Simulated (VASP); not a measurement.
Set up this calculation in VASP 6.6.1, as the native input.

```yaml
Task: single point
Functional: PBEsol
Potentials_or_basis: VASP PAW PBE potentials, release 64 (Te, As)
Cutoff: 520 eV
k_mesh: 16 × 16 × 16
Occupations: gaussian, width 0.15 eV
Spin: no spin polarisation
Dipole_correction: no
Further_INCAR_settings: ALGO = Normal; EDIFF = 1e-07; NBANDS = 12
```

The structure of TeAs lies in POSCAR:

```
TeAs
1.0
    0.7233826045      3.3699043283      3.3699043283
    3.3699043283      0.7233826045      3.3699043283
    3.3699043283      3.3699043283      0.7233826045
Te As
1 1
Direct
    0.5000000000      0.5000000000      0.5000000000
    0.0000000000      0.0000000000      0.0000000000
```

This cell differs from its parent crystal: ratio of the length along [111] to the lengths across it x 1.41, volume and fractional coordinates fixed.

One way to write it, as run:

INCAR

```
PREC = Accurate
ENCUT = 520
EDIFF = 1E-7
ISMEAR = 0
SIGMA = 0.15
LREAL = F
LASPH = T
NELM = 60
ALGO = Normal
ISIF = 2
LWAVE = F
LCHARG = F
GGA = PS
NBANDS = 12
```

KPOINTS

```
regular mesh
0
Gamma
  16 16 16
```

Potentials or basis: VASP PAW PBE potentials, release 64 (Te, As).

Command:

```sh
$ cat potpaw_PBE.64/Te/POTCAR potpaw_PBE.64/As/POTCAR > POTCAR
$ mpirun -np 1 vasp_std > vasp.out
```

Results of the run:

```json
{
 "Pressure": "-5.3 GPa",
 "Band gap on the k mesh": "zero (an odd number of electrons rules out a gap without spin polarisation)"
}
```

Caveat: the cell stands under tension; the PAW data sets were made with another functional, which shifts forces and pressure a little; spin-orbit coupling is left out, which moves the levels of the heavy elements.

Wall time 4.7 min on 1 thread of Intel(R) Xeon(R) Platinum 8375C CPU @ 2.90GHz (Ice Lake), with other jobs on the host, peak memory 0.43 GiB.
